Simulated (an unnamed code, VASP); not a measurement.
# CO2 in two plane-wave programs, part 2 of 2

Aim: how closely do two programs agree when they are given the same cell, functional and k mesh? The cell is taken from a series of runs on this material, whose earlier steps may have relaxed, scaled, displaced or heated it; both programs get it as it stands.

VASP 6.6.1 and the unnamed code.

So far: The structure; the unnamed code: zone-centre phonons, RPBE; VASP: zone-centre phonons, RPBE.

### Step 3. VASP: zone-centre phonons, RPBE (continued)

Level of this step: RPBE; plane waves and PAW (C, O) (VASP).

Numbers of over 12 decimals in the logs are rounded to 6 here.

OUTCAR, selected parts (step 3):

```text
ion  position               nearest neighbor table
   1  0.750  0.250  0.500-   3 1.41   4 1.41   5 1.41   6 1.41
   2  0.000  0.000  0.000-   3 1.41   4 1.41   5 1.41   6 1.41
   3  0.711  0.125  0.086-   1 1.41   2 1.41
   4  0.039  0.625  0.914-   1 1.41   2 1.41
   5  0.375  0.289  0.414-   1 1.41   2 1.41
   6  0.875  0.961  0.586-   1 1.41   2 1.41

  LATTYP: Found a body centered tetragonal cell.
 ALAT       =     3.9865015252
 C/A-ratio  =     1.5079117765

 Subroutine GETGRP returns: Found  8 space group operations
 (whereof  4 operations were pure point group operations)

The static configuration has the point symmetry S_4 .
 The point group associated with its full space group is D_2d.

 Found     59 irreducible k-points:

   k-points           NKPTS =     59   k-points in BZ     NKDIM =     59   number of bands    NBANDS=     22

   dimension x,y,z NGX =    36 NGY =   36 NGZ =   36
   dimension x,y,z NGXF=    72 NGYF=   72 NGZF=   72

   ENCUT  =  600.0 eV  44.10 Ry    6.64 a.u.   8.23  8.23  8.23*2*pi/ulx,y,z

   NELECT =      32.0000    total number of electrons

 k-points in reciprocal lattice and weights: Automatic mesh
   0.00000000  0.00000000  0.00000000       0.002
   0.12500000 -0.00000000  0.00000000       0.016
   0.25000000 -0.00000000  0.00000000       0.016
   0.37500000 -0.00000000  0.00000000       0.016
   0.50000000 -0.00000000  0.00000000       0.008
   0.12500000  0.12500000  0.00000000       0.016
   0.25000000  0.12500000  0.00000000       0.031
   0.37500000  0.12500000  0.00000000       0.031
   0.50000000  0.12500000  0.00000000       0.031
[...]
-0.37500000 -0.37500000  0.37500000       0.004
   0.50000000  0.50000000  0.50000000       0.002

 average (electrostatic) potential at core
       1 -55.4806       2 -55.4806       3 -72.8080       4 -72.8080       5 -72.8080
       6 -72.8080

 Eigenvectors and eigenvalues of the dynamical matrix
 ----------------------------------------------------

   1 f  =   31.849898 THz   200.118812 2PiTHz 1062.398245 cm-1   131.720535 meV
             X         Y         Z           dx          dy          dz
     -0.000000  1.993251  1.502823    -0.000000    0.000000    0.706938
      0.000000  0.000000  0.000000    -0.000000   -0.000000   -0.706938
     -0.996625  1.340485  2.254235     0.000000    0.010937    0.000000
      2.989876  0.652765 -0.751412    -0.000000   -0.010937   -0.000000
      0.652765  0.996625  0.751412     0.010937    0.000000    0.000000
      1.340485  0.996625  3.757058    -0.010937    0.000000    0.000000

   2 f  =   31.268542 THz   196.466043 2PiTHz 1043.006286 cm-1   129.316240 meV
             X         Y         Z           dx          dy          dz
     -0.000000  1.993251  1.502823     0.000000   -0.000000    0.000000
      0.000000  0.000000  0.000000     0.000000    0.000000   -0.000000
     -0.996625  1.340485  2.254235    -0.379825   -0.000000    0.325166
      2.989876  0.652765 -0.751412     0.379825   -0.000000    0.325166
      0.652765  0.996625  0.751412    -0.000000   -0.379825   -0.325166
      1.340485  0.996625  3.757058    -0.000000    0.379825   -0.325166

   3 f  =   30.678380 THz   192.757945 2PiTHz 1023.320599 cm-1   126.875527 meV
             X         Y         Z           dx          dy          dz
     -0.000000  1.993251  1.502823     0.461372    0.453945   -0.000000
      0.000000  0.000000  0.000000    -0.602018    0.237708    0.000000
     -0.996625  1.340485  2.254235     0.005068   -0.274676    0.008586
      2.989876  0.652765 -0.751412     0.005068   -0.274676   -0.008586
      0.652765  0.996625  0.751412     0.055855   -0.024925    0.042222
      1.340485  0.996625  3.757058     0.055855   -0.024925   -0.042222

   4 f  =   30.678380 THz   192.757945 2PiTHz 1023.320599 cm-1   126.875527 meV
             X         Y         Z           dx          dy          dz
     -0.000000  1.993251  1.502823     0.453945   -0.461372    0.000000
      0.000000  0.000000  0.000000     0.237708    0.602018   -0.000000
     -0.996625  1.340485  2.254235    -0.024925   -0.055855   -0.042222
      2.989876  0.652765 -0.751412    -0.024925   -0.055855    0.042222
      0.652765  0.996625  0.751412    -0.274676   -0.005068    0.008586
      1.340485  0.996625  3.757058    -0.274676   -0.005068   -0.008586

   5 f  =   25.484851 THz   160.126042 2PiTHz  850.083130 cm-1   105.396828 meV
             X         Y         Z           dx          dy          dz
     -0.000000  1.993251  1.502823    -0.000000   -0.000000    0.366818
      0.000000  0.000000  0.000000     0.000000    0.000000    0.366818
     -0.996625  1.340485  2.254235     0.396805   -0.000000   -0.158959
      2.989876  0.652765 -0.751412    -0.396805   -0.000000   -0.158959
      0.652765  0.996625  0.751412     0.000000   -0.396805   -0.158959
      1.340485  0.996625  3.757058     0.000000    0.396805   -0.158959

   6 f  =   25.236838 THz   158.567727 2PiTHz  841.810288 cm-1   104.371127 meV
             X         Y         Z           dx          dy          dz
     -0.000000  1.993251  1.502823    -0.022728    0.200625    0.000000
      0.000000  0.000000  0.000000     0.005740   -0.201827   -0.000000
     -0.996625  1.340485  2.254235     0.376982   -0.026137   -0.422247
      2.989876  0.652765 -0.751412     0.376982   -0.026137    0.422247
      0.652765  0.996625  0.751412    -0.369512    0.026666    0.029868
      1.340485  0.996625  3.757058    -0.369512    0.026666   -0.029868

   7 f  =   25.236838 THz   158.567727 2PiTHz  841.810288 cm-1   104.371127 meV
             X         Y         Z           dx          dy          dz
     -0.000000  1.993251  1.502823     0.200625    0.022728    0.000000
      0.000000  0.000000  0.000000    -0.201827   -0.005740    0.000000
     -0.996625  1.340485  2.254235     0.026666    0.369512   -0.029868
      2.989876  0.652765 -0.751412     0.026666    0.369512    0.029868
      0.652765  0.996625  0.751412    -0.026137   -0.376982   -0.422247
      1.340485  0.996625  3.757058    -0.026137   -0.376982    0.422247

   8 f  =   24.314281 THz   152.771134 2PiTHz  811.037121 cm-1   100.555742 meV
             X         Y         Z           dx          dy          dz
     -0.000000  1.993251  1.502823    -0.346163   -0.525916   -0.000000
      0.000000  0.000000  0.000000    -0.577401    0.251048   -0.000000
     -0.996625  1.340485  2.254235     0.233068    0.049685   -0.113857
      2.989876  0.652765 -0.751412     0.233068    0.049685    0.113857
      0.652765  0.996625  0.751412     0.166945    0.069365    0.033886
      1.340485  0.996625  3.757058     0.166945    0.069365   -0.033886

   9 f  =   24.314281 THz   152.771134 2PiTHz  811.037121 cm-1   100.555742 meV
             X         Y         Z           dx          dy          dz
     -0.000000  1.993251  1.502823     0.525916   -0.346163    0.000000
      0.000000  0.000000  0.000000    -0.251048   -0.577401    0.000000
     -0.996625  1.340485  2.254235    -0.069365    0.166945    0.033886
      2.989876  0.652765 -0.751412    -0.069365    0.166945   -0.033886
      0.652765  0.996625  0.751412    -0.049685    0.233068    0.113857
      1.340485  0.996625  3.757058    -0.049685    0.233068   -0.113857

  10 f  =   22.929453 THz   144.070005 2PiTHz  764.844240 cm-1    94.828557 meV
             X         Y         Z           dx          dy          dz
     -0.000000  1.993251  1.502823    -0.000000   -0.000000    0.015468
      0.000000  0.000000  0.000000    -0.000000    0.000000   -0.015468
     -0.996625  1.340485  2.254235    -0.000000   -0.499880    0.000000
      2.989876  0.652765 -0.751412    -0.000000    0.499880   -0.000000
      0.652765  0.996625  0.751412    -0.499880   -0.000000   -0.000000
      1.340485  0.996625  3.757058     0.499880    0.000000    0.000000

  11 f  =   19.718939 THz   123.897749 2PiTHz  657.753011 cm-1    81.550943 meV
             X         Y         Z           dx          dy          dz
     -0.000000  1.993251  1.502823     0.000000   -0.000000   -0.478457
      0.000000  0.000000  0.000000    -0.000000   -0.000000   -0.478457
     -0.996625  1.340485  2.254235     0.304213    0.000000    0.207350
      2.989876  0.652765 -0.751412    -0.304213   -0.000000    0.207350
      0.652765  0.996625  0.751412     0.000000   -0.304213    0.207350
      1.340485  0.996625  3.757058     0.000000    0.304213    0.207350

  12 f  =   18.417580 THz   115.721066 2PiTHz  614.344330 cm-1    76.168955 meV
             X         Y         Z           dx          dy          dz
     -0.000000  1.993251  1.502823     0.000000   -0.000000   -0.000000
      0.000000  0.000000  0.000000    -0.000000   -0.000000   -0.000000
     -0.996625  1.340485  2.254235    -0.000000   -0.500000   -0.000000
      2.989876  0.652765 -0.751412    -0.000000    0.500000   -0.000000
      0.652765  0.996625  0.751412     0.500000   -0.000000    0.000000
      1.340485  0.996625  3.757058    -0.500000    0.000000    0.000000

  13 f  =   15.573084 THz    97.848574 2PiTHz  519.462177 cm-1    64.405073 meV
             X         Y         Z           dx          dy          dz
     -0.000000  1.993251  1.502823    -0.000000    0.000000   -0.000000
      0.000000  0.000000  0.000000    -0.000000    0.000000   -0.000000
     -0.996625  1.340485  2.254235    -0.325166    0.000000   -0.379825
      2.989876  0.652765 -0.751412     0.325166   -0.000000   -0.379825
      0.652765  0.996625  0.751412    -0.000000   -0.325166    0.379825
      1.340485  0.996625  3.757058     0.000000    0.325166    0.379825
    [... 43 further lines ...]
      0.652765  0.996625  0.751412    -0.000000   -0.000006   -0.426308
      1.340485  0.996625  3.757058    -0.000000    0.000006   -0.426308

 ELASTIC MODULI CONTR FROM IONIC RELAXATION (kBar)
 Direction    XX          YY          ZZ          XY          YZ          ZX
 --------------------------------------------------------------------------------
 XX       -1970.7590  -1026.8001   -748.6552      0.0000      0.0000      0.0000
 YY       -1026.8001  -1970.7590   -748.6552      0.0000     -0.0000     -0.0000
 ZZ        -748.6552   -748.6552   -373.9606      0.0000     -0.0000     -0.0000
 XY           0.0000      0.0000      0.0000   -851.6758     -0.0000     -0.0000
 YZ           0.0000     -0.0000     -0.0000     -0.0000  -1027.6407      0.0000
 ZX           0.0000     -0.0000     -0.0000     -0.0000      0.0000  -1015.3230
 --------------------------------------------------------------------------------
```

### Step 4. Side by side

Known differences besides the potentials themselves: fixed occupations in the unnamed code, narrow Gaussian smearing in VASP; the cutoff is 420 eV in the unnamed code and 600 eV in VASP; the unnamed code makes its cores anew for this functional, VASP keeps those of its PBE data sets. Total energies have different zeros and are not compared.

Zone-centre modes by rising frequency (cm⁻¹; imaginary ones negative):

```
program                                                                                                                          modes
 unnamed    0.0, 0.0, 0.0, 334.6, 334.6, 520.3, 618.2, 658.5, 767.8, 786.5, 786.5, 828.8, 842.1, 842.1, 1020.0, 1020.0, 1033.9, 1057.2
   VASP  -0.1, -0.1, -0.1, 332.1, 332.1, 519.5, 614.3, 657.8, 764.8, 811.0, 811.0, 841.8, 841.8, 850.1, 1023.3, 1023.3, 1043.0, 1062.4
```

The two lists differ in the order or number of single and degenerate modes, so they aren't paired one by one; the r.m.s. figure in the results sets the two lists side by side in order.

### Step 5. Outcome

| Property | Result |
| --- | --- |
| r.m.s. difference of the optical zone-centre modes, each program's sorted by frequency (zone-centre phonons, RPBE) | 10 cm⁻¹ |

**Reading.** The r.m.s. difference of the optical zone-centre modes, each program's sorted by frequency is 10 cm⁻¹ (zone-centre phonons, RPBE). How closely two codes agree says nothing of how well the functional describes the real material.

What the underlying runs cost (DFPT phonons, RPBE, CO2, 6 atoms, k-mesh 8×8×8), on shared hosts:

| program | cutoff | hardware | wall time |
| --- | --- | --- | --- |
| VASP | 600 eV | 2 MPI ranks of Intel Xeon Gold 6455B (Sapphire Rapids) | not given |
| unnamed code | 420 eV | 8 threads of Intel Xeon Platinum 8488C (Sapphire Rapids) | 16 s |

[Lines on the potential files, build, host, timing and source positions are cut from VASP's logs without a mark.]

[Logs are printed without paths, hosts, clocks, repeated set-up lines and the standing remarks that a program may print on its own settings, such as how far it seeks lower states.]

[Hosts, paths, dates, database ids (printed as entryN), source tags and the programs' standing remarks are cut or masked in the printed files.]

[VASP runs that did not converge can be left out without a line of their own.]
